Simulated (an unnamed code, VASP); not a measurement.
**Two plane-wave programs on Ba2H3I**

```xyz
6
Lattice="4.5364 0.0000 0.0000 -2.2682 3.9286 0.0000 0.0000 0.0000 8.1196" Properties=species:S:1:pos:R:3 pbc="T T T"
Ba    2.2682    1.3095    5.5885
Ba    0.0000    2.6191    2.5311
H     2.2682    1.3095    2.9398
H     0.0000    2.6191    5.1798
H     0.0000    0.0000    4.0598
I     0.0000    0.0000    0.0000
```

The cell comes from a database or a generator and needn't be the stable form of this composition.

Alike in both runs: functional LDA; k mesh 2 × 2 × 1; no spin polarisation.

The unnamed code relaxed the structure, and its values are those at the end. VASP's run is a single point on that final structure, the one shown.

|  | VASP | unnamed code |
| --- | --- | --- |
| version | VASP 6.6.1 | unnamed code |
| potentials or method | VASP PAW LDA potentials, release 64 (Ba_sv, H, I) | plane waves, PAW |
| plane-wave cutoff (eV) | 520 | 420 |
| occupations | gaussian, width 0.01 eV | fixed |
| valence electrons in the cell | 30 | 40 |

```tsv
	VASP	unnamed code	unnamed code less VASP
rms of the force components (eV/Å)	0.003	0.013	+0.0100
```

The two sets of potentials don't hold the same shells in valence.

Caveats: the k mesh is coarse (spacing up to 0.80 Å⁻¹), so the values aren't converged. A k mesh can miss the band edges.
